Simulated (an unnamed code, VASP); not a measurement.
# AgBr (Fm-3m) in two plane-wave programs

Aim: how closely do two programs agree when they are given the same cell, functional and k mesh? The cell is taken from a series of runs on this material, whose earlier steps may have relaxed, scaled, displaced or heated it; both programs get it as it stands.

Main program and level: unnamed code; plane waves, with VASP 6.6.1 beside it; HSE06.

### 1. The starting structure

Symmetry: Fm-3m, No. 225, cubic system. Conventional cell: a = 5.675 Å, b = 5.675 Å, c = 5.675 Å, α = 90.00°, β = 90.00°, γ = 90.00°. Nearest to Ag lie 6 Br at 2.84 Å. Nearest to Br lie 6 Ag at 2.84 Å. Farther neighbours and most contacts between anions are not listed.

Coordinates:

```cif
data_structure
_symmetry_space_group_name_H-M 'P 1'
_symmetry_Int_Tables_number 1
_cell_length_a 4.0126
_cell_length_b 4.0126
_cell_length_c 4.0126
_cell_angle_alpha 60.000
_cell_angle_beta 60.000
_cell_angle_gamma 60.000
_cell_volume 45.68
loop_
_atom_site_label
_atom_site_type_symbol
_atom_site_fract_x
_atom_site_fract_y
_atom_site_fract_z
_atom_site_occupancy
Ag1 Ag 0.00000 0.00000 0.00000 1
Br2 Br 0.50000 0.50000 0.50000 1
```

### 2. The unnamed code: single point, HSE06

The unnamed code runs on its PAW soft_1 files.

A single point takes one fixed geometry, so differences don't come from the geometry; what else differs is listed under the comparison.

Input file input.yaml:

```yaml
crystal:
  lattice:
    - [0.0, 2.8373030649, 2.8373030649]
    - [2.8373030649, 0.0, 2.8373030649]
    - [2.8373030649, 2.8373030649, 0.0]
  atoms:
    - { symbol: Ag, position: [0.0, 0.0, 0.0] }
    - { symbol: Br, position: [0.5, 0.5, 0.5] }
basis:
  ecutwfc: 420
  xc_grid: 2
hamiltonian:
  xc: hse06
  pseudopotentials: { kind: paw, paw: { folder: soft_1 } }
kpoints:
  mp_grid: { grid: [6, 6, 6] }
scf:
  occupations: { method: fermi_dirac, width: 0.01 }
  max_iter: 150
output:
  forces: true
  stress: true
checkpoint:
  write: "../hse06.run"
  compress: false
  write_wavefunctions: false
  write_every: 100000
```

The run is started by

```sh
dft run input.yaml --threads 4 --pin off --max-ram 15073MiB --backend cpu --events-out ev --progress --plain --runs-dir out
```

Numbers of over 12 decimals in the logs are rounded to 6 here.

Log:

```text
Warning: output.stress: scf.convergence.dr2_threshold = 1e-7 eV (the SCF's general default) is looser than the 2e-10 eV advised for a printed stress (1e-10 eV for each atom of the cell: 2). What an SCF threshold leaves in a stress goes as its square root, and in the free energy as the threshold itself, and one threshold admits the most on a small cell: [figures from the program's tests cut] Set scf.convergence.dr2_threshold to 2e-10 eV or tighter. The threshold is an SCF's pass mark: one that does not reach it within its budget of iterations ends unconverged, or closes short of it on a stop that the run arms, and scf.convergence.dr2_threshold's page says what that costs each kind of run
Warning: output.stress: scf.exx.energy_threshold = 1e-6 eV is looser than the 2e-8 eV advised for a stress under a hybrid functional (1e-8 eV for each atom of the cell: 2). Every SCF of the exchange loop can meet its threshold on dr2 while the loop round them stops early: no threshold on dr2 bounds what that leaves in the stress. Set scf.exx.energy_threshold to 2e-8 eV or tighter. The threshold is the loop's pass mark: a loop that does not reach it within its budget of cycles ends unconverged, and scf.exx.energy_threshold's page has the law
Engine: dft, aarch64-unknown-linux-gnu
Pseudopotentials: kind: paw
Pseudopotential: Ag, paw, valence charge 19, recommended cutoff 420 eV (normal), soft_1/Ag.paw
Pseudopotential: Br, paw, valence charge 7, recommended cutoff 420 eV (normal), soft_1/Br.paw
Functional definition: HSE06
  parameter a = 0.25
  parameter omega = 0.11/bohr
  exchange = pbe_x - a*pbe_x_sr(omega) + a*exact_x_sr(omega)
  correlation = pbe_c
Crystal: 2 atoms, lattice volume = 45.682 Å³
Basis set: ecut = 420 eV, 893 PW (Γ), exchange–correlation on 54×54×54 points (8 copies of the dense FFT grid, shifted against one another)
Bands: 17, of which v1, the nominal top of the filled ones, is band 13 counted from 1 (12 counted from 0)
Symmetry: 48 space group operations
Space group: Fm-3m (ITA 225), of the structure as read, at distance tolerance 3.6e-5 Å
k-points: 16 of 216
Non-local potential: Ag, projectors of the file, l = 0: 3, l = 1: 2, l = 2: 2, l = 3: 1
Non-local potential: Br, projectors of the file, l = 0: 2, l = 1: 2, l = 2: 2
PAW form: soft (Blöchl's): semilocal exchange-correlation on the pseudo side does not see the compensation charge
PAW frozen core: Ag, regenerated for the run's functional, and the local potential with it (the file was generated under x = pbe(κ = 0.804, μ = 0.219515), c = pbe(β = 0.066725))
PAW frozen core: Br, regenerated for the run's functional, and the local potential with it (the file was generated under x = pbe(κ = 0.804, μ = 0.219515), c = pbe(β = 0.066725))
PAW one-centre angular grid: Ag, 590 points (default); XC on 96 Gauss nodes
PAW one-centre angular grid: Br, 110 points (default); XC on 64 Gauss nodes
Initial density: superposition of atomic densities (chi_scale 0.1, normalization cell, long waves kept (reshape's long-wave potential 0.00 eV rms))
Initial wavefunctions: pseudopotential atomic-orbital guess
Functional: x = pbe(κ = 0.804, μ = 0.219515), c = pbe(β = 0.066725), warm-up for x = pbe(κ = 0.804, μ = 0.219515) + 0.25 (exact − pbe) at short range (hse, ω = 0.207870 Å⁻¹), c = pbe(β = 0.066725); HSE06 as pw.x's `hse` composes it (authors' and Libxc's form: `xc: wpbeh`)
SCF iter   1: F=—  HF=-10374.733863 eV  |F-HF|=—  |Δ(HF+E_count)|=         —  Δρ=4.39e-2  dr2=1.13e0  ethr=1.00e-1  ⟨swp⟩=6.1  Hψ=795  notcnv=0
preconditioner: auto → none  [insulator: Δε(μ)=0.761 eV  Ē_g=11.283 eV  σ=0.010 eV  W_gap=1.00  n_scr=14 (ndim 8)  ℏωp=23.3 eV  f_vac=0.002  D(μ)=0.00/eV (n_scr^D=0)]
SCF iter   2: F=—  HF=-10374.468082 eV  |F-HF|=—  |Δ(HF+E_count)|=   2.66e-1  Δρ=2.77e-2  dr2=2.98e-1  ethr=4.35e-3  ⟨swp⟩=3.7  Hψ=767  notcnv=0
iter 3 solved again at ethr=1.67e-5 eV; its pass at ethr=1.14e-3 eV (dr2=4.33e-3 eV) is discarded
SCF iter   3: F=—  HF=-10374.382990 eV  |F-HF|=—  |Δ(HF+E_count)|=   8.51e-2  Δρ=5.32e-3  dr2=4.34e-3  ethr=1.67e-5  ⟨swp⟩=2.9  Hψ=1257  notcnv=0
SCF iter   4: F=—  HF=-10374.385399 eV  |F-HF|=—  |Δ(HF+E_count)|=   2.41e-3  Δρ=1.50e-3  dr2=5.80e-4  ethr=1.67e-5  ⟨swp⟩=3.0  Hψ=616  notcnv=0
SCF iter   5: F=-10374.385490 eV  HF=-10374.385504 eV  |F-HF|=1.41e-5  |Δ(HF+E_count)|=   1.06e-4  Δρ=2.42e-4  dr2=2.76e-5  ethr=2.23e-6  ⟨swp⟩=3.0  Hψ=620  notcnv=0
SCF 1 stopped early in 5 iterations: F = -10374.385490 eV  dr2 = 2.76e-5
  greatest PAW one-centre occupation: 1.001 electrons in one spin orbital (limit 2), on the Ag atom at site 0 (counted from 0), in its partial waves of l = 0
Initial density: handed on by an earlier stage of this run
Initial wavefunctions: those handed on with the density
Functional: x = pbe(κ = 0.804, μ = 0.219515) + 0.25 (exact − pbe) at short range (hse, ω = 0.207870 Å⁻¹), c = pbe(β = 0.066725); HSE06 as pw.x's `hse` composes it (authors' and Libxc's form: `xc: wpbeh`)
Exchange kernel: α = 0.2500, screened, ω = 0.2079 Å⁻¹, Wigner–Seitz truncation, v(0) = 1046.6472 eV·Å³, q-mesh 6×6×6, nearest image of the exchange supercell L = 24.08 Å, pair-density grid 15×15×15, without the augmentation charges, whose exchange is taken in its separable form by FFT convolution over the k-point mesh (sized by the pseudopotential files, 24×24×24 at the most), smooth part of the exact exchange by density-matrix convolution
Frozen-core exchange: fock
SCF iter   1: F=—  HF=-10379.777650 eV  |F-HF|=—  |Δ(HF+E_count)|=         —  Δρ=9.29e-3  dr2=3.88e-2  ethr=1.06e-6  ⟨swp⟩=5.8  Hψ=1246  notcnv=0
preconditioner: auto → none  [insulator: Δε(μ)=1.998 eV  Ē_g=12.698 eV  σ=0.010 eV  W_gap=1.00  n_scr=14 (ndim 8)  ℏωp=23.3 eV  f_vac=0.016  D(μ)=0.00/eV (n_scr^D=0)]
SCF iter   2: F=—  HF=-10379.766321 eV  |F-HF|=—  |Δ(HF+E_count)|=   1.13e-2  Δρ=2.58e-3  dr2=2.55e-3  ethr=1.06e-6  ⟨swp⟩=4.1  Hψ=933  notcnv=0
SCF iter   3: F=—  HF=-10379.774854 eV  |F-HF|=—  |Δ(HF+E_count)|=   8.53e-3  Δρ=1.37e-3  dr2=8.11e-4  ethr=1.06e-6  ⟨swp⟩=3.9  Hψ=833  notcnv=0
SCF iter   4: F=—  HF=-10379.774676 eV  |F-HF|=—  |Δ(HF+E_count)|=   1.78e-4  Δρ=1.77e-4  dr2=2.43e-5  ethr=1.06e-6  ⟨swp⟩=3.0  Hψ=703  notcnv=0
SCF iter   5: F=-10379.774785 eV  HF=-10379.774789 eV  |F-HF|=4.04e-6  |Δ(HF+E_count)|=   1.13e-4  Δρ=1.08e-4  dr2=6.58e-6  ethr=3.35e-8  ⟨swp⟩=3.2  Hψ=676  notcnv=0
SCF 2 stopped early in 5 iterations: F = -10379.774785 eV  dr2 = 6.58e-6
  greatest PAW one-centre occupation: 1.004 electrons in one spin orbital (limit 2), on the Ag atom at site 0 (counted from 0), in its partial waves of l = 0
hybrid outer 1: dexx = +1.004e-2 eV, tail = 4.69e-5 eV
Exchange kernel: α = 0.2500, screened, ω = 0.2079 Å⁻¹, Wigner–Seitz truncation, v(0) = 1046.6472 eV·Å³, q-mesh 6×6×6, nearest image of the exchange supercell L = 24.08 Å, pair-density grid 15×15×15, without the augmentation charges, whose exchange is taken in its separable form by FFT convolution over the k-point mesh (sized by the pseudopotential files, 24×24×24 at the most), smooth part of the exact exchange by density-matrix convolution
Frozen-core exchange: fock
SCF iter   1: F=—  HF=-10379.775116 eV  |F-HF|=—  |Δ(HF+E_count)|=         —  Δρ=8.14e-5  dr2=1.21e-6  ethr=9.02e-7  ⟨swp⟩=3.1  Hψ=637  notcnv=0
preconditioner: auto → none  [insulator: Δε(μ)=2.011 eV  Ē_g=12.616 eV  σ=0.010 eV  W_gap=1.00  n_scr=14 (ndim 8)  ℏωp=23.3 eV  f_vac=0.020  D(μ)=0.00/eV (n_scr^D=0)]
SCF iter   2: F=—  HF=-10379.775116 eV  |F-HF|=—  |Δ(HF+E_count)|=   3.44e-7  Δρ=2.28e-5  dr2=8.26e-8  ethr=4.59e-9  ⟨swp⟩=3.0  Hψ=630  notcnv=0
SCF iter   3: F=—  HF=-10379.775116 eV  |F-HF|=—  |Δ(HF+E_count)|=   1.76e-8  Δρ=4.38e-6  dr2=2.60e-8  ethr=2.48e-10  ⟨swp⟩=3.0  Hψ=607  notcnv=0
SCF iter   4: F=—  HF=-10379.775116 eV  |F-HF|=—  |Δ(HF+E_count)|=   1.49e-7  Δρ=5.05e-6  dr2=1.23e-8  ethr=1.74e-11  ⟨swp⟩=4.0  Hψ=833  notcnv=0
SCF iter   5: F=-10379.775116 eV  HF=-10379.775116 eV  |F-HF|=4.33e-10  |Δ(HF+E_count)|=   5.21e-9  Δρ=8.91e-7  dr2=6.70e-10  ethr=1.74e-11  ⟨swp⟩=3.0  Hψ=688  notcnv=0
SCF 3 converged in 5 iterations: F = -10379.775116 eV  dr2 = 6.70e-10
  Residual-converged pass: ⟨swp⟩=2.0  Hψ=412  notcnv=0  max |occ|·‖R‖ = 2.4e-6 eV (tolerance 2.4e-6 eV)  dr2=6.72e-10  dr2_onsite=2.12e-11  max |Δocc| = 0.0e0
hybrid outer 2: dexx = +4.602e-7 eV, tail = 2.81e-8 eV, Δε = 2.89e-3 eV (about 8.71e-5 eV left of the loop's levels)
hybrid SCF converged: 2 outer / 10 inner (+5 warm-up), last move |dexx| = 4.60e-7 eV, tail = 2.81e-8 eV
Stability not checked: this state was not tested for a lower state beside it, because the functional holds exact exchange (a hybrid, or Hartree-Fock), whose exchange loop this test does not read (fock_operator; see scf.lower_state_search)
Free energy (F): -10379.775116 eV
Frozen-core exchange: fock
Harris-Foulkes:  -10379.775116 eV  (|F-HF|=4.33e-10)
Internal energy: -10379.775116 eV  (E = F + TS)
E sigma→0 (E₀):  -10379.775116 eV
Fermi energy:    8.890086 eV
--- Per-component energies (eV) ---
  E_band       = -407.891096
  E_kinetic    = 602.972071
  E_local      = -3150.407431  (includes V_loc(G=0)·N_el)
  E_nonlocal   = 86.061240
  E_hartree    = 1468.358114
  E_xc         = -282.600249
  E_vxc        = -245.842260  (∫ρ·V_xc dr)
  E_exx        = -93.634905  (= α·E_x^exact, valence–valence)
  E_paw        = -6256.759551  (= ΣΔE_a)
  E_vpaw       = -450.121222  (= ΣTr[D̂ρ^β])
  E_aug_tail   = 0.000385  (compensation charges beyond the density's cutoff)
  E_ewald      = -2752.822718
  E_core_change = -0.942072  (= ΣΔE_core)
  E_smearing   = -0.000000  (= −TS)
  E_closure    = 0.000000  (closes the sum)
  Σ components = -10379.775116   (vs F -10379.775116, Δ=0.00e0)
--- Forces (eV/Å), atoms counted from 1 ---
  atom   1  Ag    -0.00000000    -0.00000000    -0.00000000
  atom   2  Br     0.00000000    -0.00000000    -0.00000000
  max |Σ_I F_I| component: 2.01e-30 eV/Å
--- Stress (GPa, compression-positive) ---
        3.916755      -0.000000      -0.000000
       -0.000000       3.916755      -0.000000
       -0.000000      -0.000000       3.916755
  P = ⅓ Tr σ = 3.9168 GPa (39.168 kbar)
--- Band table (eV; the first three rows and the last of 16) ---
  k-point 0: bands = [... 9 lower, 4.3760, 5.9008, 5.9008, 5.9008, 9.8848]
  k-point 1: bands = [... 9 lower, 4.4528, 5.2580, 6.5529, 6.5529, 11.2130]
  k-point 2: bands = [... 9 lower, 4.6197, 5.1523, 7.4693, 7.4693, 12.6650]
  k-point 15: bands = [... 9 lower, 4.8355, 4.9933, 5.0831, 5.9935, 12.3051]
  guard bands above this table: 3 of the run's 17 bands. The solve was not asked for them (output.publish_guard_bands: true or output.eigenvalues: true publishes all)
```

It took 8.4 s on 4 threads of Arm Neoverse V2, shared host; peak memory 1.2 GiB.

Reading the cycles: dr2 is the Hartree energy of the density residual (eV), the measure of convergence; HF is the Harris–Foulkes estimate of the energy, which meets the free energy F at convergence.

The run ends at a pressure of 3.92 GPa.

[end of part 1 of 2]

[Lines on the potential files, build, host, timing and source positions are cut from VASP's logs without a mark.]

[Logs are printed without paths, hosts, clocks, repeated set-up lines and the standing remarks that a program may print on its own settings, such as how far it seeks lower states.]

[Hosts, paths, dates, database ids (printed as entryN), source tags and the programs' standing remarks are cut or masked in the printed files.]

[VASP runs that did not converge can be left out without a line of their own.]
